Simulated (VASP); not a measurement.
# Na3B20 (P1) in VASP: a series of runs

Na3B20 is run at these levels: PBEsol; tasks: single point.

Program: VASP 6.6.1. These are calculated values, not measurements. Logs are shortened: lines on timing, memory, paths and dates and some standing lists are left out, and cuts for length are marked.

## 1. The cell of the first run

The typed cell holds 23 atoms: a = 9.870 Å, b = 9.870 Å, c = 4.192 Å, α = 90.00°, β = 90.00°, γ = 146.08°.

## 2. Single point, PBEsol

Contents of INCAR:

```
ALGO = Normal
EDIFF = 1E-7
ENCUT = 520
GGA = PS
ISIF = 2
ISMEAR = -1
LASPH = True
LCHARG = False
LREAL = Auto
LWAVE = False
NBANDS = 58
NELM = 100
PREC = Accurate
SIGMA = 0.05
```

Contents of KPOINTS:

```
k-points
0
Gamma
  2 2 3
```

Contents of POSCAR:

```
Na3B20
1.0
    2.8789540000     -9.4407170000      0.0000000000
    2.8789540000      9.4407170000      0.0000000000
    0.0000000000      0.0000000000      4.1921060000
Na B
3 20
Direct
    0.6984382604      0.4471861574     -0.0290307545
    0.3576016078      0.6054217681     -0.0737099682
    0.0105842120      0.0297776694     -0.0354714313
    0.4821433743      0.4954686334      0.8094260975
    0.4824164023      0.4991206420      0.1991600403
    0.4095903630      0.0160503384      0.5005121531
    0.5632732848      0.9662405594      0.5321907414
    0.9656698768      0.5617598772      0.5229591046
    0.0380228638      0.4547602790      0.4921154188
    0.2782961035      0.0584928831      0.4333144248
    0.6751605289      0.9220167793      0.5166615539
    0.9501969246      0.7510806922      0.4842196261
    0.0259535893      0.2613382535      0.5011085120
    0.2327871116      0.7358633080      0.5048297920
    0.7363880295      0.2662330614      0.5193332421
    0.1528490896      0.8533149547      0.7875516507
    0.8028767158      0.1492399210      0.8158429200
    0.1785069382      0.8467612668      0.2256383784
    0.8126427422      0.1587517295      0.2044318536
    0.3959421155      0.3007692595      0.4917098947
    0.5631905392      0.6725360476      0.5003928813
    0.6942502268      0.6112586490      0.5016810167
    0.2686515721      0.3623414899      0.5242472399
```

Potentials or basis: VASP PAW PBE potentials, release 64 (Na_pv, B).

Command:

```console
> cat potpaw_PBE.64/Na_pv/POTCAR potpaw_PBE.64/B/POTCAR > POTCAR
> mpirun -np 1 vasp_std > vasp.out
```

OUTCAR:

```text
EDIFF = 1E-7
   ENCUT = 520
   GGA = PS
   ISIF = 2
   ISMEAR = -1
   LASPH = True
   LREAL = Auto
   NELM = 100
   PREC = Accurate

 ion  position               nearest neighbor table
   1  0.698  0.447  0.971-
   2  0.358  0.605  0.926-   4 2.27  21 2.35  23 2.42   5 2.46
   3  0.011  0.030  0.965-
   4  0.482  0.495  0.809-   5 1.63  23 1.73  21 1.75  22 1.84  20 1.86   2 2.27
   5  0.482  0.499  0.199-   4 1.63  21 1.70  20 1.81  22 1.83  23 1.84   2 2.46
   6  0.410  0.016  0.501-  14 1.64  10 1.68  18 1.73  15 1.81  16 1.92   7 1.95
   7  0.563  0.966  0.532-  11 1.49  17 1.78  15 1.81  14 1.87  19 1.95   6 1.95
   8  0.966  0.562  0.523-  14 1.55  15 1.64   9 1.70  12 2.00  18 2.02  16 2.03
   9  0.038  0.455  0.492-  14 1.60   8 1.70  15 1.77  13 1.81  19 2.04  17 2.17
  10  0.278  0.058  0.433-  20 1.59  18 1.64   6 1.68  12 1.85  16 1.92
  11  0.675  0.922  0.517-   7 1.49  21 1.67  17 1.87  19 1.94  13 1.99
  12  0.950  0.751  0.484-  22 1.58  16 1.81  10 1.85  18 1.90   8 2.00
  13  0.026  0.261  0.501-  23 1.67   9 1.81  19 1.86  17 1.94  11 1.99
  14  0.233  0.736  0.505-   8 1.55   9 1.60   6 1.64   7 1.87  18 1.96
  15  0.736  0.266  0.519-   8 1.64   9 1.77   6 1.81   7 1.81  17 2.14
  16  0.153  0.853  0.788-  12 1.81  18 1.86  10 1.92   6 1.92   8 2.03
  17  0.803  0.149  0.816-  19 1.63   7 1.78  11 1.87  13 1.94  15 2.14   9 2.17
  18  0.179  0.847  0.226-  10 1.64   6 1.73  16 1.86  12 1.90  14 1.96   8 2.02
  19  0.813  0.159  0.204-  17 1.63  13 1.86  11 1.94   7 1.95   9 2.04
  20  0.396  0.301  0.492-  10 1.59  22 1.76  23 1.80   5 1.81   4 1.86
  21  0.563  0.673  0.500-  11 1.67   5 1.70   4 1.75  23 1.75  22 1.83   2 2.35
  22  0.694  0.611  0.502-  12 1.58  20 1.76  21 1.83   5 1.83   4 1.84
  23  0.269  0.362  0.524-  13 1.67   4 1.73  21 1.75  20 1.80   5 1.84   2 2.42

  LATTYP: Found a base centered orthorhombic cell.
 ALAT       =     5.7579080000
 B/A-ratio  =     3.2792177298
 C/A-ratio  =     0.7280606081

  Lattice vectors:

 A1 = (   2.8789540000,  -9.4407170000,   0.0000000000)
 A2 = (   2.8789540000,   9.4407170000,   0.0000000000)
 A3 = (   0.0000000000,   0.0000000000,   4.1921060000)

Analysis of symmetry for initial positions (statically):
=====================================================================
 Subroutine PRICEL returns:
 Original cell was already a primitive cell.

 Routine SETGRP: Setting up the symmetry group for a
 base centered orthorhombic supercell.

 Subroutine GETGRP returns: Found  1 space group operations
 (whereof  1 operations were pure point group operations)
 out of a pool of  8 trial point group operations.

The static configuration has the point symmetry C_1 .

Analysis of symmetry for dynamics (positions and initial velocities):
=====================================================================
 Subroutine PRICEL returns:
 Original cell was already a primitive cell.

 Routine SETGRP: Setting up the symmetry group for a
 base centered orthorhombic supercell.

 Subroutine GETGRP returns: Found  1 space group operations
 (whereof  1 operations were pure point group operations)
 out of a pool of  8 trial point group operations.

The dynamic configuration has the point symmetry C_1 .

 Subroutine INISYM returns: Found  1 space group operations
 (whereof  1 operations are pure point group operations),
 and found     1 'primitive' translations

----------------------------------------------------------------------------------------

                                     Primitive cell

  volume of cell :     227.8778

  direct lattice vectors                    reciprocal lattice vectors
     2.878954000 -9.440717000  0.000000000     0.173674189 -0.052962079  0.000000000
     2.878954000  9.440717000  0.000000000     0.173674189  0.052962079  0.000000000
     0.000000000  0.000000000  4.192106000     0.000000000  0.000000000  0.238543586

  length of vectors
     9.869929767  9.869929767  4.192106000     0.181570112  0.181570112  0.238543586

  position of ions in fractional coordinates (direct lattice)
     0.698438260  0.447186157  0.970969246
     0.357601608  0.605421768  0.926290032
     0.010584212  0.029777669  0.964528569
     0.482143374  0.495468633  0.809426098
     0.482416402  0.499120642  0.199160040
     0.409590363  0.016050338  0.500512153
[... 15 lines left out ...]
     0.694250227  0.611258649  0.501681017
     0.268651572  0.362341490  0.524247240

  ion indices of the primitive-cell ions
   primitive index   ion index
                 1           1
                 2           2
                 3           3
                 4           4
                 5           5
                 6           6
[... 15 lines left out ...]
                22          22
                23          23

----------------------------------------------------------------------------------------

 KPOINTS: k-points

Automatic generation of k-mesh.
 Grid dimensions read from file:
 generate k-points for:    2    2    3

 Generating k-lattice:

  Cartesian coordinates                     Fractional coordinates (reciprocal lattice)
     0.086837094 -0.026481040  0.000000000     0.500000000 -0.000000000  0.000000000
     0.086837094  0.026481040  0.000000000    -0.000000000  0.500000000  0.000000000
     0.000000000  0.000000000  0.079514529     0.000000000  0.000000000  0.333333333

  Length of vectors
     0.090785056  0.090785056  0.079514529

  Shift w.r.t. Gamma in fractional coordinates (k-lattice)
     0.000000000  0.000000000  0.000000000

 Subroutine IBZKPT returns following result:
 ===========================================

 Found      8 irreducible k-points:

 Following reciprocal coordinates:
            Coordinates               Weight
  0.000000  0.000000  0.000000      1.000000
  0.500000  0.000000  0.000000      1.000000
  0.000000  0.500000  0.000000      1.000000
  0.500000  0.500000  0.000000      1.000000
  0.000000  0.000000  0.333333      2.000000
  0.500000  0.000000  0.333333      2.000000
  0.000000  0.500000 -0.333333      2.000000
  0.500000  0.500000  0.333333      2.000000
   k-points           NKPTS =      8   k-points in BZ     NKDIM =      8   number of bands    NBANDS=     58
   number of dos      NEDOS =    301   number of ions     NIONS =     23
   total plane-waves  NPLWV = 204800
   dimension x,y,z NGX =    80 NGY =   80 NGZ =   32
   dimension x,y,z NGXF=   160 NGYF=  160 NGZF=   64
   ions per type =               3  20
   NGX,Y,Z   is equivalent  to a cutoff of  13.47, 13.47, 12.69 a.u.
   NGXF,Y,Z  is equivalent  to a cutoff of  26.95, 26.95, 25.38 a.u.
 SYSTEM =  unknown system
   PREC   = accura    normal or accurate (medium, high low for compatibility)
   ISTART =      0    job   : 0-new  1-cont  2-samecut
   ICHARG =      2    charge: 1-file 2-atom 10-const
   ISPIN  =      1    spin polarized calculation?
   LNONCOLLINEAR =      F non collinear calculations
   LSORBIT =      F    spin-orbit coupling
   LASPH  =      T    aspherical Exc in radial PAW
   ENCUT  =  520.0 eV  38.22 Ry    6.18 a.u.  18.35 18.35  7.79*2*pi/ulx,y,z
   NELM   =    100;   NELMIN=  2; NELMDL= -5     # of ELM steps
   EDIFF  = 0.1E-06   stopping-criterion for ELM
   LREAL  =      T    real-space projection
   EDIFFG = 0.1E-05   stopping-criterion for IOM
   NSW    =      0    number of steps for IOM
   IBRION =     -1    ionic relax: 0-MD 1-quasi-New 2-CG
   NFREE  =      0    steps in history (QN), initial steepest desc. (CG)
   ISIF   =      2    stress and relaxation
   ISYM   =      2    0-nonsym 1-usesym 2-fastsym
   POTIM  = 0.5000    time-step for ionic-motion
   TEBEG  =    0.0;   TEEND  =   0.0 temperature during run
   PSTRESS=    0.0 pullay stress
   NELECT =      81.0000    total number of electrons
   NUPDOWN=      -1.0000    fix difference up-down
   EMIN   =  10.00;   EMAX   =-10.00  energy-range for DOS
   EFERMI =   0.00;   METHOD = LEGACY
   ISMEAR =    -1;   SIGMA  =   0.05  broadening in eV -4-tet -1-fermi 0-gaus
   EFERMI_NEDOS =   21; number of points for ismear=-14 and -15
   IALGO  =     38    algorithm
   IMIX   =      4    mixing-type and parameters
     AMIX     =   0.40;   BMIX     =  1.00
     AMIX_MAG =   1.60;   BMIX_MAG =  1.00
  volume/ion in A,a.u.               =       9.91        66.86
  Fermi-wavevector in a.u.,A,eV,Ry     =   1.159674  2.191466 18.297705  1.344843
  Thomas-Fermi vector in A             =   2.296264
   LORBIT       =      0    0 simple, 1 ext, 2 COOP (PROOUT), +10 PAW based schemes
   GGA     = PS    functional components
   LHFCALC =     F    Hartree Fock is set to
   AEXX    =    0.0000 exact exchange contribution
   IVDW    =     0    specifies the selected vdW correction
   LEPSILON=     F    determine dielectric tensor
   LRPA    =     F    only Hartree local field effects (RPA)
 non-spin polarized calculation
  energy-cutoff  :      520.00
  volume of cell :      227.88
 maximum number of plane-waves:      6162
 NGX is ok and might be reduce to    80
   NGX = 37   NGY = 37   NGZ = 15

 number of electron      80.9999999 magnetization

 Free energy of the ion-electron system (eV)
  ---------------------------------------------------
  ext. energy  EPLUGINS =         0.00000000
  ---------------------------------------------------
  free energy    TOTEN  =      -140.92313177 eV

  energy without entropy =     -140.90132686  energy(sigma->0) =     -140.91222932

 E-fermi :   3.7470     XC(G=0): -10.1789

 val. band max:        3.6561287845   @ k =   0.0000   0.0000   0.0000
 cond. band min:       3.7604450441   @ k =   0.0000   0.0000   0.3333
 fundamental gap:      0.1043162596
 Fermi energy:         3.7469506022

 k-point     1 :       0.0000    0.0000    0.0000
  band No.  band energies     occupation
      1     -19.9142      2.00000
      2     -19.8855      2.00000
      3     -19.8733      2.00000
      4     -19.7901      2.00000
      5     -19.7482      2.00000
      6     -19.7351      2.00000
[... 44 lines left out ...]
     51       8.3986      0.00000
     52       8.5134      0.00000

 k-point     2 :       0.5000    0.0000    0.0000
  band No.  band energies     occupation
      1     -19.9146      2.00000
      2     -19.8865      2.00000
      3     -19.8734      2.00000
      4     -19.7888      2.00000
      5     -19.7489      2.00000
      6     -19.7352      2.00000
[... 44 lines left out ...]
     51       7.9494      0.00000
     52       8.4511      0.00000

 k-point     3 :       0.0000    0.5000    0.0000
  band No.  band energies     occupation
      1     -19.9146      2.00000
      2     -19.8865      2.00000
      3     -19.8734      2.00000
      4     -19.7888      2.00000
      5     -19.7489      2.00000
      6     -19.7352      2.00000
[... 44 lines left out ...]
     51       8.2250      0.00000
     52       8.3746      0.00000
[... 166 lines left out ...]
 k-point     7 :       0.0000    0.5000   -0.3333
  band No.  band energies     occupation
      1     -19.9137      2.00000
      2     -19.8867      2.00000
      3     -19.8780      2.00000
      4     -19.7890      2.00000
      5     -19.7493      2.00000
      6     -19.7343      2.00000
[... 44 lines left out ...]
     51       8.8193      0.00000
     52       9.1309      0.00000

 k-point     8 :       0.5000    0.5000    0.3333
  band No.  band energies     occupation
      1     -19.9133      2.00000
      2     -19.8860      2.00000
      3     -19.8778      2.00000
      4     -19.7901      2.00000
      5     -19.7488      2.00000
      6     -19.7342      2.00000
[... 44 lines left out ...]
     51       8.9332      0.00000
     52       9.1151      0.00000
 [bands above 52 left out]

------------------------ aborting loop because EDIFF is reached ----------------------------------------

  FORCE on cell =-STRESS in cart. coord.  units (eV):
  Direction    XX          YY          ZZ          XY          YZ          ZX
  --------------------------------------------------------------------------------------
  -------------------------------------------------------------------------------------
  Total       -6.0167703      0.0543798     -2.7782233     -0.8236556      3.0395638      3.5787807
  in kB      -42.3030869      0.3823366    -19.5333071     -5.7910094     21.3707563     25.1619159
  external PRESSURE =     -20.4846858 kB  Pullay stress =       0.0000000 kB

 VOLUME and BASIS-vectors are now :
 -----------------------------------------------------------------------------
  energy-cutoff  :      520.00
  volume of cell :      227.88
      direct lattice vectors                 reciprocal lattice vectors
     2.878954000 -9.440717000  0.000000000     0.173674189 -0.052962079  0.000000000
     2.878954000  9.440717000  0.000000000     0.173674189  0.052962079  0.000000000
     0.000000000  0.000000000  4.192106000     0.000000000  0.000000000  0.238543586

 POSITION                                       TOTAL-FORCE (eV/Angst)
 -----------------------------------------------------------------------------------
      3.29820     -2.37200      4.07041        -0.631865     -0.207198      0.490817
      2.77250      2.33960      3.88311        -0.188218      1.874402      1.486975
      0.11620      0.18120      4.04341        -0.351197     -0.073589      0.248403
      2.81450      0.12580      3.39320         0.018720     -1.484870     -1.990199
      2.82580      0.15770      0.83490        -0.244102     -0.762921      2.074352
      1.22540     -3.71530      2.09820         1.655110     -0.877064      0.816465
[... 15 lines left out ...]
      3.75850     -0.78350      2.10310        -1.833534      2.453447     -0.359229
      1.81660      0.88450      2.19770         0.747721     -0.688146     -1.530795
 -----------------------------------------------------------------------------------
    total drift:                                0.002202     -0.000030      0.000734

  FREE ENERGIE OF THE ION-ELECTRON SYSTEM (eV)
  ---------------------------------------------------
  free  energy   TOTEN  =      -140.9231317679 eV

  energy  without entropy=     -140.9013268647  energy(sigma->0) =     -140.91222932
```

Wall time 8.5 min (1 thread of AMD EPYC 7R43 (Zen 3), shared host); peak memory 0.42 GiB.

Results:

```yaml
Free_energy: -140.9231 eV
Pressure: -2.0 GPa
Largest_force: 6.642 eV/Å
Band_gap_on_the_k_mesh: zero (an odd number of electrons rules out a gap without spin polarisation)
```

Forces on the atoms (eV/Å):
```
Na  -0.632 -0.207  0.491
Na  -0.188  1.874  1.487
Na  -0.351 -0.074  0.248
B    0.019 -1.485 -1.990
B   -0.244 -0.763  2.074
B    1.655 -0.877  0.816
B   -0.222  6.595 -0.754
B    0.066  3.751 -0.415
B   -4.083 -2.090  0.184
B   -1.674 -0.337  2.689
B    3.277 -3.305 -0.818
B    2.416 -3.310  0.687
B   -1.832  1.464  0.469
B    4.000 -0.398 -0.311
B   -2.175 -2.272 -0.157
B    0.094 -2.247  0.384
B    0.659  0.241 -2.267
B   -2.029  0.035 -3.043
B    0.168  0.163  2.831
B    1.108  2.269 -0.471
B    1.054 -0.792 -0.242
B   -1.834  2.453 -0.359
B    0.748 -0.688 -1.531
```

Stress tensor (GPa, compression positive):
```
-4.23 -0.58  2.52
-0.58  0.04  2.14
 2.52  2.14 -1.95
```

Levels at points of the mesh, in eV from the Fermi level:
```tsv
k point	band 37	band 38	band 39	band 40	band 41	band 42	band 43	band 44
(0.00, 0.00, 0.00)	-1.54	-1.27	-0.40	-0.26	-0.09	1.34	1.79	1.83
(0.50, 0.00, 0.00)	-2.02	-1.93	-1.00	-0.73	0.08	1.30	1.57	2.44
(0.00, 0.50, 0.00)	-1.83	-1.76	-1.17	-0.67	0.10	1.16	1.86	2.11
(0.50, 0.50, 0.00)	-1.55	-0.89	-0.88	-0.60	0.96	1.36	1.65	2.13
```

Caveat: the k points lie up to 0.57 Å⁻¹ apart, too coarse for converged energies and pressures of a metal; the atoms stand as in a frame of molecular dynamics; the PAW data sets were made with another functional, which shifts forces and pressure a little.

## 3. Single point, PBEsol

Contents of INCAR:

```
ALGO     = Normal         # electronic algorithm
EDIFF    = 1E-6           # SCF threshold, eV
ENCUT    = 520            # plane-wave cutoff, eV
GGA      = PS             # functional
ISIF     = 2              # what is computed and relaxed
ISMEAR   = -1             # smearing method
LASPH    = T              # aspherical terms in the spheres
LCHARG   = F              # write CHGCAR
LREAL    = Auto         
LWAVE    = F              # write WAVECAR
NBANDS   = 58             # bands
NELM     = 100            # most SCF steps
PREC     = Accurate       # precision mode
SIGMA    = 0.05           # smearing width, eV
```

KPOINTS is that of step 2.

Contents of POSCAR:

```
Na3B20
1.0
    2.8789540000     -9.4407170000      0.0000000000
    2.8789540000      9.4407170000      0.0000000000
    0.0000000000      0.0000000000      4.1921060000
Na B
3 20
Direct
    0.6480532755      0.4073300338     -0.0370696733
    0.3410170494      0.6203390543     -0.0170558664
   -0.0093562779      0.0324202101     -0.1041004211
    0.4774830657      0.4776207671      0.7336885088
    0.4744199932      0.4963145167      0.1390232022
    0.4363171684      0.0459760534      0.6080476018
    0.5324103794      0.9455569657      0.5700714629
    0.9780261920      0.5773998412      0.5185699026
    0.0086536650      0.4240034737      0.4861756835
    0.2370722118      0.0207644886      0.5333596049
    0.7412248973      0.9580728337      0.4626791403
    0.9590045620      0.7223699928      0.4661857310
   -0.0011738110      0.2512646426      0.4960036793
    0.2319912353      0.7381180475      0.5627720291
    0.7627942183      0.2741448922      0.5326678285
    0.1735965036      0.8303792459      0.8101655826
    0.7740827683      0.1314197163      0.8279370798
    0.1567376793      0.8413678827      0.1954149060
    0.7847303014      0.1453297135      0.2382811885
    0.3407228272      0.2668936890      0.4379660247
    0.5898021071      0.6883009817      0.4718153596
    0.6762106401      0.5872343473      0.4158053255
    0.2640457569      0.3795560513      0.4487959035
```

Potentials or basis: VASP PAW PBE potentials, release 64 (Na_pv, B).

Command:

```console
> cat potpaw_PBE.64/Na_pv/POTCAR potpaw_PBE.64/B/POTCAR > POTCAR
> mpirun -np 1 vasp_std > vasp.out
```

Run time: 7.9 min. Hardware: 1 thread of AMD EPYC 7R43 (Zen 3), shared host; peak memory 0.42 GiB.

The run converged. Its results:

| Item | Value |
| --- | --- |
| Free energy | -140.2359 eV |
| Pressure | -1.4 GPa |
| Largest force | 8.556 eV/Å |
| Band gap on the k mesh | zero (an odd number of electrons rules out a gap without spin polarisation) |

Forces on the atoms (eV/Å):
```
Na  -0.135 -0.508 -0.001
Na  -0.015  0.123  0.003
Na  -0.202 -0.422  0.384
B    0.202  1.611  0.048
B   -0.666 -1.421  0.601
B    0.389 -0.685 -3.568
B    1.934  0.115 -1.405
B   -2.390  0.056 -0.518
B    2.988 -0.974  0.811
B    0.900 -0.401 -2.005
B   -0.996  2.587  1.313
B   -2.078  3.886  0.946
B    1.820 -2.300  0.524
B    4.639 -2.862 -0.377
B   -7.891  3.073  1.218
B   -1.484  1.728 -0.272
B    1.100 -0.545 -0.899
B    0.518 -1.907  2.175
B   -0.171  0.513 -0.532
B    1.084 -0.363  1.147
B   -0.302 -0.242 -1.204
B   -0.242  0.255  1.579
B    0.998 -1.319  0.033
```

Stress tensor (GPa, compression positive):
```
-2.05 -3.56 -0.71
-3.56  0.25 -0.43
-0.71 -0.43 -2.52
```

Levels at points of the mesh, in eV from the Fermi level:
```csv
k point,band 37,band 38,band 39,band 40,band 41,band 42,band 43,band 44
"(0.00, 0.00, 0.00)",-1.18,-0.84,-0.27,-0.09,-0.05,1.20,1.51,2.20
"(0.50, 0.00, 0.00)",-1.40,-1.20,-0.61,-0.44,0.02,1.23,1.80,1.97
"(0.00, 0.50, 0.00)",-1.39,-1.30,-0.66,-0.50,0.12,1.35,1.83,2.03
"(0.50, 0.50, 0.00)",-1.20,-0.81,-0.55,-0.27,0.77,1.28,1.80,1.99
```

Caveat: the k points lie up to 0.57 Å⁻¹ apart, too coarse for converged energies and pressures of a metal; the atoms stand as in a frame of molecular dynamics; the PAW data sets were made with another functional, which shifts forces and pressure a little.

The gap in the log of VASP goes by the Fermi energy; the results here count the filled bands.